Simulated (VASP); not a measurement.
# HgPd (P4/mmm) in VASP: a series of runs

HgPd is run at these levels: PBEsol; tasks: single point.

Program: VASP 6.6.1. These are calculated values, not measurements. Logs are shortened: lines on timing, memory, paths and dates and some standing lists are left out, and cuts for length are marked.

## 1. The cell of the first run

The structure is tetragonal, space group P4/mmm (No. 123). The conventional cell has a = 3.030 Å, b = 3.030 Å, c = 3.618 Å, α = 90.00°, β = 90.00°, γ = 90.00°. Hg (site symmetry 4/mmm) has 8 Pd at 2.80 Å and 6 Hg at 3.03 to 3.62 Å within 3.7 Å. Within 3.7 Å of Pd (site symmetry 4/mmm) lie 8 Hg at 2.80 Å and 6 Pd at 3.03 to 3.62 Å.

## 2. Single point, PBEsol (zz strain of -2 %)

File INCAR:

```
SYSTEM = HgPd
  ALGO = Normal
  EDIFF = 1E-6
  ENCUT = 520
  GGA = PS
  ISIF = 2
  ISMEAR = -1
  LASPH = .True.
  LCHARG = .True.
  LELF = .True.
  LREAL = .False.
  LVHAR = .True.
  LWAVE = .False.
  NBANDS = 18
  NELM = 80
  PREC = Accurate
  SIGMA = 0.05
```

File KPOINTS:

```
k-points
0
Gamma
  11 11 9
  0 0 0
```

File POSCAR:

```
HgPd
1.0
    3.0299525574      0.0000000000      0.0000000000
    0.0000000000      3.0299525574      0.0000000000
    0.0000000000      0.0000000000      3.6181600000
Hg Pd
1 1
Direct
    0.0000000000      0.0000000000      0.0000000000
    0.5000000000      0.5000000000      0.5000000000
```

Potentials or basis: VASP PAW PBE potentials, release 64 (Hg, Pd).

Started as:

```sh
cat potpaw_PBE.64/Hg/POTCAR potpaw_PBE.64/Pd/POTCAR > POTCAR
mpirun -np 1 vasp_std > vasp.out
```

OUTCAR:

```text
SYSTEM = HgPd
   EDIFF = 1E-6
   ENCUT = 520
   GGA = PS
   ISIF = 2
   ISMEAR = -1
   LASPH = .True.
   LREAL = .False.
   NELM = 80
   PREC = Accurate

 ion  position               nearest neighbor table
   1  0.000  0.000  0.000-   2 2.80   2 2.80   2 2.80   2 2.80   2 2.80   2 2.80   2 2.80   2 2.80

   2  0.500  0.500  0.500-   1 2.80   1 2.80   1 2.80   1 2.80   1 2.80   1 2.80   1 2.80   1 2.80

  LATTYP: Found a simple tetragonal cell.
 ALAT       =     3.0299525574
 C/A-ratio  =     1.1941309085

  Lattice vectors:

 A1 = (   3.0299525574,   0.0000000000,   0.0000000000)
 A2 = (   0.0000000000,   3.0299525574,   0.0000000000)
 A3 = (   0.0000000000,   0.0000000000,   3.6181600000)

Analysis of symmetry for initial positions (statically):
=====================================================================
 Subroutine PRICEL returns:
 Original cell was already a primitive cell.

 Routine SETGRP: Setting up the symmetry group for a
 simple tetragonal supercell.

 Subroutine GETGRP returns: Found 16 space group operations
 (whereof 16 operations were pure point group operations)
 out of a pool of 16 trial point group operations.

The static configuration has the point symmetry D_4h.

Analysis of symmetry for dynamics (positions and initial velocities):
=====================================================================
 Subroutine PRICEL returns:
 Original cell was already a primitive cell.

 Routine SETGRP: Setting up the symmetry group for a
 simple tetragonal supercell.

 Subroutine GETGRP returns: Found 16 space group operations
 (whereof 16 operations were pure point group operations)
 out of a pool of 16 trial point group operations.

The dynamic configuration has the point symmetry D_4h.

 Subroutine INISYM returns: Found 16 space group operations
 (whereof 16 operations are pure point group operations),
 and found     1 'primitive' translations

----------------------------------------------------------------------------------------

                                     Primitive cell

  volume of cell :      33.2169

  direct lattice vectors                    reciprocal lattice vectors
     3.029952557  0.000000000  0.000000000     0.330038171  0.000000000  0.000000000
     0.000000000  3.029952557  0.000000000     0.000000000  0.330038171  0.000000000
     0.000000000  0.000000000  3.618160000     0.000000000  0.000000000  0.276383576

  length of vectors
[... 75 lines left out ...]
   ICHARG =      2    charge: 1-file 2-atom 10-const
   ISPIN  =      1    spin polarized calculation?
   LNONCOLLINEAR =      F non collinear calculations
   LSORBIT =      F    spin-orbit coupling
   LASPH  =      T    aspherical Exc in radial PAW
   ENCUT  =  520.0 eV  38.22 Ry    6.18 a.u.   5.63  5.63  6.73*2*pi/ulx,y,z
   NELM   =     80;   NELMIN=  2; NELMDL= -5     # of ELM steps
   EDIFF  = 0.1E-05   stopping-criterion for ELM
   LREAL  =      F    real-space projection
   EDIFFG = 0.1E-04   stopping-criterion for IOM
   NSW    =      0    number of steps for IOM
   IBRION =     -1    ionic relax: 0-MD 1-quasi-New 2-CG
   NFREE  =      0    steps in history (QN), initial steepest desc. (CG)
   ISIF   =      2    stress and relaxation
   ISYM   =      2    0-nonsym 1-usesym 2-fastsym
   POTIM  = 0.5000    time-step for ionic-motion
   TEBEG  =    0.0;   TEEND  =   0.0 temperature during run
   PSTRESS=    0.0 pullay stress
   NELECT =      22.0000    total number of electrons
   NUPDOWN=      -1.0000    fix difference up-down
   EMIN   =  10.00;   EMAX   =-10.00  energy-range for DOS
   EFERMI =   0.00;   METHOD = LEGACY
   ISMEAR =    -1;   SIGMA  =   0.05  broadening in eV -4-tet -1-fermi 0-gaus
   EFERMI_NEDOS =   21; number of points for ismear=-14 and -15
   IALGO  =     38    algorithm
   IMIX   =      4    mixing-type and parameters
     AMIX     =   0.40;   BMIX     =  1.00
     AMIX_MAG =   1.60;   BMIX_MAG =  1.00
  volume/ion in A,a.u.               =      16.61       112.08
  Fermi-wavevector in a.u.,A,eV,Ry     =   1.427017  2.696672 27.706611  2.036378
  Thomas-Fermi vector in A             =   2.547232
   LORBIT       =      0    0 simple, 1 ext, 2 COOP (PROOUT), +10 PAW based schemes
   GGA     = PS    functional components
   LHFCALC =     F    Hartree Fock is set to
   AEXX    =    0.0000 exact exchange contribution
   IVDW    =     0    specifies the selected vdW correction
   LEPSILON=     F    determine dielectric tensor
   LRPA    =     F    only Hartree local field effects (RPA)
 non-spin polarized calculation
  energy-cutoff  :      520.00
  volume of cell :       33.22
 maximum number of plane-waves:       908
 NGX is ok and might be reduce to    24
   NGX = 11   NGY = 11   NGZ = 13

 number of electron      22.0000000 magnetization

 Free energy of the ion-electron system (eV)
  ---------------------------------------------------
  ext. energy  EPLUGINS =         0.00000000
  ---------------------------------------------------
  free energy    TOTEN  =        -6.97097436 eV

  energy without entropy =       -6.96688283  energy(sigma->0) =       -6.96892859

 E-fermi :   7.0820     XC(G=0): -12.8528

 val. band max:        7.0251061288   @ k =   0.4545   0.0909   0.4444
 cond. band min:       7.1458989018   @ k =   0.4545   0.4545   0.1111
 fundamental gap:      0.1207927730
 Fermi energy:         7.0819860260

 k-point     1 :       0.0000    0.0000    0.0000
  band No.  band energies     occupation
      1      -2.9062      2.00000
      2      -1.6197      2.00000
      3      -1.3639      2.00000
      4      -0.0024      2.00000
      5      -0.0024      2.00000
      6       0.4778      2.00000
[... 481 lines left out ...]
      5       0.0667      2.00000
      6       0.3243      2.00000
[... 10 lines left out ...]
     17      22.4648      0.00000
     18      23.7098      0.00000

 [... further k-points ...]
[... 5 lines left out ...]
  --------------------------------------------------------------------------------------
  -------------------------------------------------------------------------------------
  Total        0.7977772      0.7977772      1.0985937      0.0000000      0.0000000      0.0000000
  in kB       38.4797971     38.4797971     52.9893102      0.0000000      0.0000000      0.0000000
  external PRESSURE =      43.3163014 kB  Pullay stress =       0.0000000 kB

 VOLUME and BASIS-vectors are now :
 -----------------------------------------------------------------------------
  energy-cutoff  :      520.00
  volume of cell :       33.22
      direct lattice vectors                 reciprocal lattice vectors
     3.029952557  0.000000000  0.000000000     0.330038171  0.000000000  0.000000000
     0.000000000  3.029952557  0.000000000     0.000000000  0.330038171  0.000000000
     0.000000000  0.000000000  3.618160000     0.000000000  0.000000000  0.276383576

 POSITION                                       TOTAL-FORCE (eV/Angst)
 -----------------------------------------------------------------------------------
      0.00000      0.00000      0.00000         0.000000      0.000000      0.000000
      1.51498      1.51498      1.80908         0.000000      0.000000      0.000000
 -----------------------------------------------------------------------------------
    total drift:                                0.000000      0.000000     -0.000000

  FREE ENERGIE OF THE ION-ELECTRON SYSTEM (eV)
  ---------------------------------------------------
  free  energy   TOTEN  =        -6.9709743588 eV

  energy  without entropy=       -6.9668828280  energy(sigma->0) =       -6.96892859
```

OSZICAR:

```text
N       E                     dE             d eps       ncg     rms          rms(c)
DAV:   1     0.150266934298E+03    0.15027E+03   -0.11895E+04  3860   0.123E+03
DAV:   2    -0.429864945237E+01   -0.15457E+03   -0.14602E+03  3918   0.299E+02
DAV:   3    -0.734235650028E+01   -0.30437E+01   -0.30320E+01  4410   0.474E+01
DAV:   4    -0.735549372065E+01   -0.13137E-01   -0.13135E-01  4230   0.280E+00
DAV:   5    -0.735566249783E+01   -0.16878E-03   -0.16878E-03  4266   0.358E-01    0.106E+01
DAV:   6    -0.701946083573E+01    0.33620E+00   -0.55932E-01  4112   0.124E+01    0.778E+00
DAV:   7    -0.698218841887E+01    0.37272E-01   -0.20785E-01  3986   0.412E+00    0.284E+00
DAV:   8    -0.697269847145E+01    0.94899E-02   -0.42059E-02  4014   0.228E+00    0.128E+00
DAV:   9    -0.697099235975E+01    0.17061E-02   -0.81495E-03  4026   0.130E+00    0.167E-01
DAV:  10    -0.697097347039E+01    0.18889E-04   -0.23688E-04  4086   0.130E-01    0.580E-02
DAV:  11    -0.697097490351E+01   -0.14331E-05   -0.34899E-05  4094   0.581E-02    0.575E-03
DAV:  12    -0.697097435876E+01    0.54475E-06   -0.23366E-06  3066   0.220E-02
   1 F= -.69709744E+01 E0= -.69689286E+01  d E =-.409153E-02
```

Wall time 21 s (1 thread of Intel Xeon Platinum 8488C (Sapphire Rapids), shared host); peak memory 0.19 GiB.

Results:

| Quantity | Value |
| --- | --- |
| Free energy | -6.9710 eV |
| Pressure | 4.3 GPa |
| Band gap on the k mesh | zero (band 11 reaches 8.84 eV, above the bottom of band 12 at 5.41 eV) |

Caveat: the cell differs from its parent crystal (zz strain of -2 %); the PAW data sets were made with another functional, which shifts forces and pressure a little; spin-orbit coupling is left out, which moves the levels of the heavy elements.

## 3. Single point, PBEsol (zz strain of -1 %)

File INCAR:

```
SYSTEM = HgPd
ALGO     = Normal         ! electronic algorithm
EDIFF    = 1E-7           ! SCF threshold, eV
ENCUT    = 520            ! plane-wave cutoff, eV
GGA      = PS             ! functional
ISIF     = 2              ! what is computed and relaxed
ISMEAR   = -1             ! smearing method
LASPH    = .True.         ! aspherical terms in the spheres
LCHARG   = .True.         ! write CHGCAR
LELF     = .True.         ! ELF
LREAL    = .False.        ! projectors in reciprocal space
LVHAR    = .True.       
LWAVE    = .False.        ! write WAVECAR
NBANDS   = 18             ! bands
NELM     = 100            ! most SCF steps
PREC     = Accurate       ! precision mode
SIGMA    = 0.05           ! smearing width, eV
```

KPOINTS is that of step 2.

Changes to POSCAR since step 2:

```diff
@@ -4,3 +4,3 @@
     0.0000000000      3.0299525574      0.0000000000
-    0.0000000000      0.0000000000      3.6181600000
+    0.0000000000      0.0000000000      3.6550800000
 Hg Pd
```

Potentials or basis: VASP PAW PBE potentials, release 64 (Hg, Pd).

Started as:

```sh
cat potpaw_PBE.64/Hg/POTCAR potpaw_PBE.64/Pd/POTCAR > POTCAR
mpirun -np 1 vasp_std > vasp.out
```

Wall time 28 s (1 thread of Intel Xeon Platinum 8488C (Sapphire Rapids), shared host); peak memory 0.19 GiB.

Results (log left out):

```
Free energy            : -6.9805 eV
Pressure               : 2.7 GPa
Band gap on the k mesh : zero (band 11 reaches 8.68 eV, above the bottom of band 12 at 5.31 eV)
```

Stress tensor (GPa, compression positive):
```
2.27 0.00 0.00
0.00 2.27 0.00
0.00 0.00 3.42
```

Levels at points of the mesh, in eV from the Fermi level:
| k point | band 8 | band 9 | band 10 | band 11 | band 12 | band 13 | band 14 | band 15 |
| --- | --- | --- | --- | --- | --- | --- | --- | --- |
| (0.00, 0.00, 0.00) | -2.76 | -1.55 | -1.55 | -1.42 | 2.81 | 8.03 | 8.03 | 8.75 |

Caveat: the cell differs from its parent crystal (zz strain of -1 %); the PAW data sets were made with another functional, which shifts forces and pressure a little; spin-orbit coupling is left out, which moves the levels of the heavy elements.

## 4. Single point, PBEsol (equal xx and yy strain of -1 %)

File INCAR:

```
SYSTEM = HgPd
PREC = Accurate
ENCUT = 520
EDIFF = 1E-6
ISMEAR = -1
SIGMA = 0.05
LREAL = .FALSE.
LASPH = .TRUE.
NELM = 100
ALGO = Normal
ISIF = 2
LWAVE = .FALSE.
LCHARG = .FALSE.
GGA = PS
NBANDS = 18
```

File KPOINTS:

```
Automatic mesh
0
G
  11 11 9
  0 0 0
```

File POSCAR:

```
HgPd
1.0
    2.9996530318      0.0000000000      0.0000000000
    0.0000000000      2.9996530318      0.0000000000
    0.0000000000      0.0000000000      3.6920000000
Hg Pd
1 1
Direct
    0.0000000000      0.0000000000      0.0000000000
    0.5000000000      0.5000000000      0.5000000000
```

Potentials or basis: VASP PAW PBE potentials, release 64 (Hg, Pd).

Started as:

```sh
cat potpaw_PBE.64/Hg/POTCAR potpaw_PBE.64/Pd/POTCAR > POTCAR
mpirun -np 1 vasp_std > vasp.out
```

OUTCAR:

```text
SYSTEM = HgPd
   PREC = Accurate
   ENCUT = 520
   EDIFF = 1E-6
   ISMEAR = -1
   LREAL = .FALSE.
   LASPH = .TRUE.
   NELM = 100
   ISIF = 2
   GGA = PS

 ion  position               nearest neighbor table
   1  0.000  0.000  0.000-   2 2.81   2 2.81   2 2.81   2 2.81   2 2.81   2 2.81   2 2.81   2 2.81

   2  0.500  0.500  0.500-   1 2.81   1 2.81   1 2.81   1 2.81   1 2.81   1 2.81   1 2.81   1 2.81

  LATTYP: Found a simple tetragonal cell.
 ALAT       =     2.9996530318
 C/A-ratio  =     1.2308090172

  Lattice vectors:

[... 192 lines left out ...]
      6       0.5355      2.00000
[... 481 lines left out ...]
      5       0.0839      2.00000
      6       0.3580      2.00000
[... 10 lines left out ...]
     17      22.7478      0.00000
     18      23.6240      0.00000

 [... further k-points ...]
[... 5 lines left out ...]
  --------------------------------------------------------------------------------------
  -------------------------------------------------------------------------------------
  Total        0.8611632      0.8611632      0.9531093      0.0000000     -0.0000000      0.0000000
  in kB       41.5329045     41.5329045     45.9673580      0.0000000     -0.0000000      0.0000000
  external PRESSURE =      43.0110556 kB  Pullay stress =       0.0000000 kB

 VOLUME and BASIS-vectors are now :
 -----------------------------------------------------------------------------
  energy-cutoff  :      520.00
  volume of cell :       33.22
      direct lattice vectors                 reciprocal lattice vectors
     2.999653032  0.000000000  0.000000000     0.333371890  0.000000000  0.000000000
     0.000000000  2.999653032  0.000000000     0.000000000  0.333371890  0.000000000
     0.000000000  0.000000000  3.692000000     0.000000000  0.000000000  0.270855905

 POSITION                                       TOTAL-FORCE (eV/Angst)
 -----------------------------------------------------------------------------------
      0.00000      0.00000      0.00000         0.000000      0.000000      0.000000
      1.49983      1.49983      1.84600         0.000000      0.000000      0.000000
 -----------------------------------------------------------------------------------
    total drift:                                0.000000      0.000000     -0.000000

  FREE ENERGIE OF THE ION-ELECTRON SYSTEM (eV)
  ---------------------------------------------------
  free  energy   TOTEN  =        -6.9753302592 eV

  energy  without entropy=       -6.9715025391  energy(sigma->0) =       -6.97341640
```

Wall time 24 s (1 thread of Intel Xeon Platinum 8488C (Sapphire Rapids), shared host); peak memory 0.19 GiB.

What came out:

```
Free energy            : -6.9753 eV
Pressure               : 4.3 GPa
Band gap on the k mesh : zero (band 11 reaches 8.89 eV, above the bottom of band 12 at 5.48 eV)
```

Stress tensor (GPa, compression positive):
```
4.15 0.00 0.00
0.00 4.15 0.00
0.00 0.00 4.60
```

Levels at points of the mesh, in eV from the Fermi level:
```
           k point  band 9  band 10  band 11  band 12  band 13  band 14
(0.00, 0.00, 0.00)   -1.50    -1.50    -1.35     2.55     8.33     8.33
```

Caveat: the cell differs from its parent crystal (equal xx and yy strain of -1 %); the PAW data sets were made with another functional, which shifts forces and pressure a little; spin-orbit coupling is left out, which moves the levels of the heavy elements.

## 5. The runs side by side

```tsv
cell	gap on the mesh (eV)	pressure (GPa)
a = 3.030, b = 3.030, c = 3.618 Å, 2 atoms	none	4.3
a = 3.030, b = 3.030, c = 3.655 Å, 2 atoms	none	2.7
a = 3.000, b = 3.000, c = 3.692 Å, 2 atoms	none	4.3
```

Alike in all rows: task single point; level PBEsol; potentials or basis VASP PAW PBE potentials, release 64 (Hg, Pd); no spin polarisation; k mesh 11 × 11 × 9; cutoff (eV) 520; smearing fermi-dirac 0.05 eV.

Caveats: the PAW data sets were made with another functional, which shifts forces and pressure a little; spin-orbit coupling is left out, which moves the levels of the heavy elements.

Total energies depend on the potentials used, so only differences within one code and one set of settings carry meaning.
